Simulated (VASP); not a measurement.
# MgZrF6 (Fm-3m) in VASP: notebook

Runs on MgZrF6. Level: PBEsol. Tasks: single point.

All numbers are computed with VASP 6.6.1; they aren't measurements. Logs are shortened: lines on timing, memory, paths and dates and some standing lists are left out, and cuts for length are marked.

## 1. The cell of the first run

The structure is cubic, space group Fm-3m (No. 225). Conventional cell: a = 7.976 Å, b = 7.976 Å, c = 7.976 Å, α = 90.00°, β = 90.00°, γ = 90.00°. Mg (site symmetry m-3m) has 6 F at 1.98 Å within 2.6 Å. Within 2.7 Å of Zr (site symmetry m-3m) lie 6 F at 2.01 Å. F (site symmetry 4mm) has 1 Mg at 1.98 Å and 1 Zr at 2.01 Å within 2.6 Å.

## 2. Single point, PBEsol

Contents of INCAR:

```
SYSTEM = MgZrF6
PREC = Accurate ; ENCUT = 840
EDIFF = 1E-6 ; ISMEAR = 0
SIGMA = 0.02 ; LREAL = .FALSE.
LASPH = .TRUE. ; NELM = 120
ALGO = Normal ; ISIF = 2
LWAVE = .FALSE. ; LCHARG = .FALSE.
GGA = PS ; NBANDS = 42
GGA_COMPAT = .FALSE.
```

Contents of KPOINTS:

```
Automatic mesh
0
G
  6 6 6
  0 0 0
```

Contents of POSCAR:

```
MgZrF6
1.0
    0.0000000000      3.9880165500      3.9880165500
    3.9880165500      0.0000000000      3.9880165500
    3.9880165500      3.9880165500      0.0000000000
Mg Zr F
1 1 6
Direct
    0.5000000000      0.5000000000      0.5000000000
    0.0000000000      0.0000000000      0.0000000000
    0.7476230800      0.2523769200      0.2523769200
    0.2523769200      0.7476230800      0.7476230800
    0.2523769200      0.7476230800      0.2523769200
    0.7476230800      0.2523769200      0.7476230800
    0.2523769200      0.2523769200      0.7476230800
    0.7476230800      0.7476230800      0.2523769200
```

Potentials or basis: VASP PAW PBE potentials, release 64 (Mg_sv, Zr_sv, F).

Command:

```sh
cat potpaw_PBE.64/Mg_sv/POTCAR potpaw_PBE.64/Zr_sv/POTCAR potpaw_PBE.64/F/POTCAR > POTCAR
mpirun -np 1 vasp_std > vasp.out
```

OUTCAR:

```text
SYSTEM = MgZrF6
   PREC = Accurate
   ENCUT = 840
   EDIFF = 1E-6
   ISMEAR = 0
   LREAL = .FALSE.
   LASPH = .TRUE.
   NELM = 120
   ISIF = 2
   GGA = PS

 ion  position               nearest neighbor table
   1  0.500  0.500  0.500-   3 1.98   4 1.98   5 1.98   6 1.98   7 1.98   8 1.98
   2  0.000  0.000  0.000-   3 2.01   4 2.01   5 2.01   6 2.01   7 2.01   8 2.01
   3  0.748  0.252  0.252-   1 1.98   2 2.01
   4  0.252  0.748  0.748-   1 1.98   2 2.01
   5  0.252  0.748  0.252-   1 1.98   2 2.01
   6  0.748  0.252  0.748-   1 1.98   2 2.01
   7  0.252  0.252  0.748-   1 1.98   2 2.01
   8  0.748  0.748  0.252-   1 1.98   2 2.01

  LATTYP: Found a face centered cubic cell.
 ALAT       =     7.9760331000

  Lattice vectors:

 A1 = (   0.0000000000,   3.9880165500,   3.9880165500)
 A2 = (   3.9880165500,   0.0000000000,   3.9880165500)
 A3 = (   3.9880165500,   3.9880165500,   0.0000000000)

Analysis of symmetry for initial positions (statically):
=====================================================================
 Subroutine PRICEL returns:
 Original cell was already a primitive cell.

 Routine SETGRP: Setting up the symmetry group for a
 face centered cubic supercell.

 Subroutine GETGRP returns: Found 48 space group operations
 (whereof 48 operations were pure point group operations)
 out of a pool of 48 trial point group operations.

The static configuration has the point symmetry O_h .

Analysis of symmetry for dynamics (positions and initial velocities):
=====================================================================
 Subroutine PRICEL returns:
 Original cell was already a primitive cell.

 Routine SETGRP: Setting up the symmetry group for a
 face centered cubic supercell.

 Subroutine GETGRP returns: Found 48 space group operations
 (whereof 48 operations were pure point group operations)
 out of a pool of 48 trial point group operations.

The dynamic configuration has the point symmetry O_h .

 Subroutine INISYM returns: Found 48 space group operations
 (whereof 48 operations are pure point group operations),
 and found     1 'primitive' translations

----------------------------------------------------------------------------------------

                                     Primitive cell

  volume of cell :     126.8530

  direct lattice vectors                    reciprocal lattice vectors
     0.000000000  3.988016550  3.988016550    -0.125375608  0.125375608  0.125375608
     3.988016550  0.000000000  3.988016550     0.125375608 -0.125375608  0.125375608
     3.988016550  3.988016550  0.000000000     0.125375608  0.125375608 -0.125375608

  length of vectors
     5.639907092  5.639907092  5.639907092     0.217156923  0.217156923  0.217156923

  position of ions in fractional coordinates (direct lattice)
     0.500000000  0.500000000  0.500000000
     0.000000000  0.000000000  0.000000000
     0.747623080  0.252376920  0.252376920
     0.252376920  0.747623080  0.747623080
     0.252376920  0.747623080  0.252376920
     0.747623080  0.252376920  0.747623080
     0.252376920  0.252376920  0.747623080
     0.747623080  0.747623080  0.252376920

  ion indices of the primitive-cell ions
   primitive index   ion index
                 1           1
                 2           2
                 3           3
                 4           4
                 5           5
                 6           6
                 7           7
                 8           8

----------------------------------------------------------------------------------------

 KPOINTS: Automatic mesh

Automatic generation of k-mesh.
 Grid dimensions read from file:
 generate k-points for:    6    6    6

 Generating k-lattice:

  Cartesian coordinates                     Fractional coordinates (reciprocal lattice)
    -0.020895935  0.020895935  0.020895935     0.166666667  0.000000000  0.000000000
     0.020895935 -0.020895935  0.020895935     0.000000000  0.166666667  0.000000000
     0.020895935  0.020895935 -0.020895935     0.000000000  0.000000000  0.166666667

  Length of vectors
     0.036192821  0.036192821  0.036192821

  Shift w.r.t. Gamma in fractional coordinates (k-lattice)
     0.000000000  0.000000000  0.000000000

 Subroutine IBZKPT returns following result:
 ===========================================

 Found     16 irreducible k-points:

 Following reciprocal coordinates:
            Coordinates               Weight
  0.000000  0.000000  0.000000      1.000000
  0.166667  0.000000  0.000000      8.000000
  0.333333  0.000000  0.000000      8.000000
  0.500000  0.000000  0.000000      4.000000
  0.166667  0.166667  0.000000      6.000000
  0.333333  0.166667  0.000000     24.000000
[... 8 lines left out ...]
 -0.333333  0.333333  0.166667     24.000000
 -0.333333  0.500000  0.166667     12.000000
   k-points           NKPTS =     16   k-points in BZ     NKDIM =     16   number of bands    NBANDS=     42
   number of dos      NEDOS =    301   number of ions     NIONS =      8
   total plane-waves  NPLWV = 157464
   dimension x,y,z NGX =    54 NGY =   54 NGZ =   54
   dimension x,y,z NGXF=   108 NGYF=  108 NGZF=  108
   ions per type =               1   1   6
   NGX,Y,Z   is equivalent  to a cutoff of  15.92, 15.92, 15.92 a.u.
   NGXF,Y,Z  is equivalent  to a cutoff of  31.83, 31.83, 31.83 a.u.
 SYSTEM =  MgZrF6
   PREC   = accura    normal or accurate (medium, high low for compatibility)
   ISTART =      0    job   : 0-new  1-cont  2-samecut
   ICHARG =      2    charge: 1-file 2-atom 10-const
   ISPIN  =      1    spin polarized calculation?
   LNONCOLLINEAR =      F non collinear calculations
   LSORBIT =      F    spin-orbit coupling
   LASPH  =      T    aspherical Exc in radial PAW
   ENCUT  =  840.0 eV  61.74 Ry    7.86 a.u.  13.33 13.33 13.33*2*pi/ulx,y,z
   NELM   =    120;   NELMIN=  2; NELMDL= -5     # of ELM steps
   EDIFF  = 0.1E-05   stopping-criterion for ELM
   LREAL  =      F    real-space projection
[... 7 lines left out ...]
   TEBEG  =    0.0;   TEEND  =   0.0 temperature during run
   PSTRESS=    0.0 pullay stress
   NELECT =      64.0000    total number of electrons
   NUPDOWN=      -1.0000    fix difference up-down
   EMIN   =  10.00;   EMAX   =-10.00  energy-range for DOS
   EFERMI =   0.00;   METHOD = LEGACY
   ISMEAR =     0;   SIGMA  =   0.02  broadening in eV -4-tet -1-fermi 0-gaus
   EFERMI_NEDOS =   21; number of points for ismear=-14 and -15
   IALGO  =     38    algorithm
   IMIX   =      4    mixing-type and parameters
     AMIX     =   0.40;   BMIX     =  1.00
     AMIX_MAG =   1.60;   BMIX_MAG =  1.00
  volume/ion in A,a.u.               =      15.86       107.01
  Fermi-wavevector in a.u.,A,eV,Ry     =   1.303270  2.462824 23.109683  1.698514
  Thomas-Fermi vector in A             =   2.434284
   LORBIT       =      0    0 simple, 1 ext, 2 COOP (PROOUT), +10 PAW based schemes
   GGA     = PS    functional components
   LHFCALC =     F    Hartree Fock is set to
   AEXX    =    0.0000 exact exchange contribution
   IVDW    =     0    specifies the selected vdW correction
   LEPSILON=     F    determine dielectric tensor
   LRPA    =     F    only Hartree local field effects (RPA)
 non-spin polarized calculation
 Gauss-broadening in eV      SIGMA  =   0.02
  energy-cutoff  :      840.00
  volume of cell :      126.85
 maximum number of plane-waves:      7046
 NGX is ok and might be reduce to    54
   NGX = 27   NGY = 27   NGZ = 27

 number of electron      64.0000005 magnetization

 Free energy of the ion-electron system (eV)
  ---------------------------------------------------
  ext. energy  EPLUGINS =         0.00000000
  ---------------------------------------------------
  free energy    TOTEN  =       -52.07302103 eV

  energy without entropy =      -52.07302103  energy(sigma->0) =      -52.07302103

 E-fermi :  -2.7857     XC(G=0):  -8.3150

 val. band max:       -2.9582643565   @ k =   0.0000   0.0000   0.0000
 cond. band min:       3.8901796126   @ k =   0.0000   0.0000   0.0000
 fundamental gap:      6.8484439691
 Fermi energy:        -2.7856659381

 k-point     1 :       0.0000    0.0000    0.0000
  band No.  band energies     occupation
      1     -72.9692      2.00000
      2     -48.9787      2.00000
      3     -39.9356      2.00000
      4     -39.9356      2.00000
      5     -39.9356      2.00000
      6     -27.5999      2.00000
[... 34 lines left out ...]
     41      11.7763      0.00000
     42      11.7765      0.00000

 k-point     2 :       0.1667    0.0000    0.0000
  band No.  band energies     occupation
      1     -72.9692      2.00000
      2     -48.9786      2.00000
      3     -39.9356      2.00000
      4     -39.9356      2.00000
      5     -39.9356      2.00000
      6     -27.6040      2.00000
[... 34 lines left out ...]
     41      11.5360      0.00000
     42      11.5362      0.00000

 k-point     3 :       0.3333    0.0000    0.0000
  band No.  band energies     occupation
      1     -72.9693      2.00000
      2     -48.9786      2.00000
      3     -39.9356      2.00000
      4     -39.9356      2.00000
      5     -39.9356      2.00000
      6     -27.6121      2.00000
[... 34 lines left out ...]
     41      11.3983      0.00000
     42      11.3989      0.00000

 k-point     4 :       0.5000    0.0000    0.0000
  band No.  band energies     occupation
      1     -72.9692      2.00000
      2     -48.9786      2.00000
      3     -39.9356      2.00000
      4     -39.9356      2.00000
      5     -39.9356      2.00000
      6     -27.6161      2.00000
[... 484 lines left out ...]
     41      10.1582      0.00000
     42      11.1950      0.00000

 k-point    15 :      -0.3333    0.3333    0.1667
  band No.  band energies     occupation
      1     -72.9692      2.00000
      2     -48.9786      2.00000
      3     -39.9356      2.00000
      4     -39.9356      2.00000
      5     -39.9356      2.00000
      6     -27.6087      2.00000
[... 34 lines left out ...]
     41       9.8668      0.00000
     42      11.6611      0.00000

 k-point    16 :      -0.3333    0.5000    0.1667
  band No.  band energies     occupation
      1     -72.9692      2.00000
      2     -48.9786      2.00000
      3     -39.9356      2.00000
      4     -39.9356      2.00000
      5     -39.9356      2.00000
      6     -27.6036      2.00000
[... 34 lines left out ...]
     41       9.6237      0.00000
     42      11.1732      0.00000

------------------------ aborting loop because EDIFF is reached ----------------------------------------

  FORCE on cell =-STRESS in cart. coord.  units (eV):
  Direction    XX          YY          ZZ          XY          YZ          ZX
  --------------------------------------------------------------------------------------
  -------------------------------------------------------------------------------------
  Total        0.1006789      0.1006789      0.1006789      0.0000000     -0.0000000     -0.0000000
  in kB        1.2715929      1.2715929      1.2715929      0.0000000     -0.0000000     -0.0000000
  external PRESSURE =       1.2715929 kB  Pullay stress =       0.0000000 kB

 VOLUME and BASIS-vectors are now :
 -----------------------------------------------------------------------------
  energy-cutoff  :      840.00
  volume of cell :      126.85
      direct lattice vectors                 reciprocal lattice vectors
     0.000000000  3.988016550  3.988016550    -0.125375608  0.125375608  0.125375608
     3.988016550  0.000000000  3.988016550     0.125375608 -0.125375608  0.125375608
     3.988016550  3.988016550  0.000000000     0.125375608  0.125375608 -0.125375608

 POSITION                                       TOTAL-FORCE (eV/Angst)
 -----------------------------------------------------------------------------------
      3.98802      3.98802      3.98802         0.000000      0.000000      0.000000
      0.00000      0.00000      0.00000        -0.000000     -0.000000     -0.000000
      2.01297      3.98802      3.98802        -0.175907      0.000000      0.000000
      5.96307      3.98802      3.98802         0.175907      0.000000      0.000000
      3.98802      2.01297      3.98802         0.000000     -0.175907      0.000000
      3.98802      5.96307      3.98802         0.000000      0.175907      0.000000
      3.98802      3.98802      2.01297         0.000000      0.000000     -0.175907
      3.98802      3.98802      5.96307         0.000000      0.000000      0.175907
 -----------------------------------------------------------------------------------
    total drift:                               -0.000000     -0.000000      0.000000

  FREE ENERGIE OF THE ION-ELECTRON SYSTEM (eV)
  ---------------------------------------------------
  free  energy   TOTEN  =       -52.0730210282 eV

  energy  without entropy=      -52.0730210282  energy(sigma->0) =      -52.07302103
```

Wall time 3.4 min (1 thread of Intel Xeon Platinum 8259CL at 2.50GHz (Skylake/Cascade Lake), shared host); peak memory 0.48 GiB.

What came out:

```yaml
Free_energy: -52.0730 eV
Pressure: 0.1 GPa
Largest_force: 0.176 eV/Å
Band_gap_on_the_k_mesh: 6.85 eV
```

Forces on the atoms (eV/Å):
```
Mg   0.000  0.000  0.000
Zr   0.000  0.000  0.000
F   -0.176  0.000  0.000
F    0.176  0.000  0.000
F    0.000 -0.176  0.000
F    0.000  0.176  0.000
F    0.000  0.000 -0.176
F    0.000  0.000  0.176
```

Levels at points of the mesh, in eV from the valence-band top:
| k point | band 29 | band 30 | band 31 | band 32 | band 33 | band 34 | band 35 | band 36 |
| --- | --- | --- | --- | --- | --- | --- | --- | --- |
| (0.00, 0.00, 0.00) | -0.60 | 0.00 | 0.00 | 0.00 | 6.85 | 6.85 | 6.85 | 7.74 |
| (0.50, 0.00, 0.00) | -0.43 | -0.43 | -0.34 | -0.29 | 6.91 | 7.00 | 7.00 | 9.95 |
| (0.50, 0.50, 0.00) | -0.74 | -0.58 | -0.58 | 0.00 | 6.87 | 7.09 | 7.09 | 9.32 |

Caveat: the PAW data sets were made with another functional, which shifts forces and pressure a little. A k mesh can miss the band edges.

## 3. Single point, PBEsol

Contents of INCAR:

```
SYSTEM = MgZrF6
ALGO = Normal
EDIFF = 1E-6
ENCUT = 840
GGA = PS
GGA_COMPAT = .False.
ISIF = 2
ISMEAR = 0
LASPH = .True.
LCHARG = .False.
LREAL = .False.
LWAVE = .False.
NBANDS = 42
NELM = 120
PREC = Accurate
SIGMA = 0.1
```

Contents of KPOINTS:

```
k-points
0
Gamma
  4 4 4
  0 0 0
```

POSCAR is that of step 2.

Potentials or basis: VASP PAW PBE potentials, release 64 (Mg_sv, Zr_sv, F).

Command:

```sh
cat potpaw_PBE.64/Mg_sv/POTCAR potpaw_PBE.64/Zr_sv/POTCAR potpaw_PBE.64/F/POTCAR > POTCAR
mpirun -np 1 vasp_std > vasp.out
```

OUTCAR:

```text
SYSTEM = MgZrF6
   EDIFF = 1E-6
   ENCUT = 840
   GGA = PS
   ISIF = 2
   ISMEAR = 0
   LASPH = .True.
   LREAL = .False.
   NELM = 120
   PREC = Accurate

 ion  position               nearest neighbor table
   1  0.500  0.500  0.500-   3 1.98   4 1.98   5 1.98   6 1.98   7 1.98   8 1.98
   2  0.000  0.000  0.000-   3 2.01   4 2.01   5 2.01   6 2.01   7 2.01   8 2.01
   3  0.748  0.252  0.252-   1 1.98   2 2.01
   4  0.252  0.748  0.748-   1 1.98   2 2.01
   5  0.252  0.748  0.252-   1 1.98   2 2.01
   6  0.748  0.252  0.748-   1 1.98   2 2.01
   7  0.252  0.252  0.748-   1 1.98   2 2.01
[... 554 lines left out ...]
  Total        0.0991865      0.0991865      0.0991865     -0.0000000     -0.0000000      0.0000000
  in kB        1.2527440      1.2527440      1.2527440     -0.0000000     -0.0000000      0.0000000
  external PRESSURE =       1.2527440 kB  Pullay stress =       0.0000000 kB

 VOLUME and BASIS-vectors are now :
 -----------------------------------------------------------------------------
  energy-cutoff  :      840.00
  volume of cell :      126.85
      direct lattice vectors                 reciprocal lattice vectors
     0.000000000  3.988016550  3.988016550    -0.125375608  0.125375608  0.125375608
     3.988016550  0.000000000  3.988016550     0.125375608 -0.125375608  0.125375608
     3.988016550  3.988016550  0.000000000     0.125375608  0.125375608 -0.125375608

 POSITION                                       TOTAL-FORCE (eV/Angst)
 -----------------------------------------------------------------------------------
      3.98802      3.98802      3.98802         0.000000      0.000000      0.000000
      0.00000      0.00000      0.00000         0.000000      0.000000      0.000000
      2.01297      3.98802      3.98802        -0.175904      0.000000      0.000000
      5.96307      3.98802      3.98802         0.175904      0.000000      0.000000
      3.98802      2.01297      3.98802         0.000000     -0.175904      0.000000
      3.98802      5.96307      3.98802         0.000000      0.175904      0.000000
      3.98802      3.98802      2.01297         0.000000      0.000000     -0.175904
      3.98802      3.98802      5.96307         0.000000      0.000000      0.175904
 -----------------------------------------------------------------------------------
    total drift:                               -0.000000     -0.000000      0.000000

  FREE ENERGIE OF THE ION-ELECTRON SYSTEM (eV)
  ---------------------------------------------------
  free  energy   TOTEN  =       -52.0731220020 eV

  energy  without entropy=      -52.0731220020  energy(sigma->0) =      -52.07312200
```

OSZICAR:

```text
N       E                     dE             d eps       ncg     rms          rms(c)
DAV:   1     0.789099088907E+03    0.78910E+03   -0.48353E+04   696   0.221E+03
DAV:   2    -0.331167771181E+00   -0.78943E+03   -0.77109E+03   850   0.514E+02
DAV:   3    -0.534779368461E+02   -0.53147E+02   -0.52927E+02   956   0.128E+02
DAV:   4    -0.576135583118E+02   -0.41356E+01   -0.41157E+01  1084   0.245E+01
DAV:   5    -0.579729556118E+02   -0.35940E+00   -0.35938E+00   810   0.480E+00    0.297E+01
DAV:   6    -0.520235531389E+02    0.59494E+01   -0.18184E+01   882   0.300E+01    0.123E+01
DAV:   7    -0.520611714757E+02   -0.37618E-01   -0.18560E+00   876   0.645E+00    0.772E+00
DAV:   8    -0.520916733497E+02   -0.30502E-01   -0.39394E-01   852   0.418E+00    0.161E+00
DAV:   9    -0.520696920597E+02    0.21981E-01   -0.13440E-01   744   0.204E+00    0.641E-01
DAV:  10    -0.520729107990E+02   -0.32187E-02   -0.10411E-02   762   0.871E-01    0.232E-01
DAV:  11    -0.520727986686E+02    0.11213E-03   -0.10303E-03   826   0.248E-01    0.495E-02
DAV:  12    -0.520731017966E+02   -0.30313E-03   -0.21951E-04   742   0.890E-02    0.350E-02
DAV:  13    -0.520731198330E+02   -0.18036E-04   -0.19380E-05   826   0.280E-02    0.824E-03
DAV:  14    -0.520731219214E+02   -0.20884E-05   -0.24816E-06   530   0.121E-02    0.117E-03
DAV:  15    -0.520731220020E+02   -0.80600E-07   -0.12087E-07   552   0.223E-03
   1 F= -.52073122E+02 E0= -.52073122E+02  d E =-.456447E-17
```

Wall time 72 s (1 thread of AMD EPYC 9R45 (Zen 5), shared host); peak memory 0.4 GiB.

What came out:

* Free energy: -52.0731 eV
* Pressure: 0.1 GPa
* Largest force: 0.176 eV/Å
* Band gap on the k mesh: 6.85 eV

Forces in eV/Å, atoms in the order of the input:
```
Mg   0.000  0.000  0.000
Zr   0.000  0.000  0.000
F   -0.176  0.000  0.000
F    0.176  0.000  0.000
F    0.000 -0.176  0.000
F    0.000  0.176  0.000
F    0.000  0.000 -0.176
F    0.000  0.000  0.176
```

Caveat: the PAW data sets were made with another functional, which shifts forces and pressure a little.
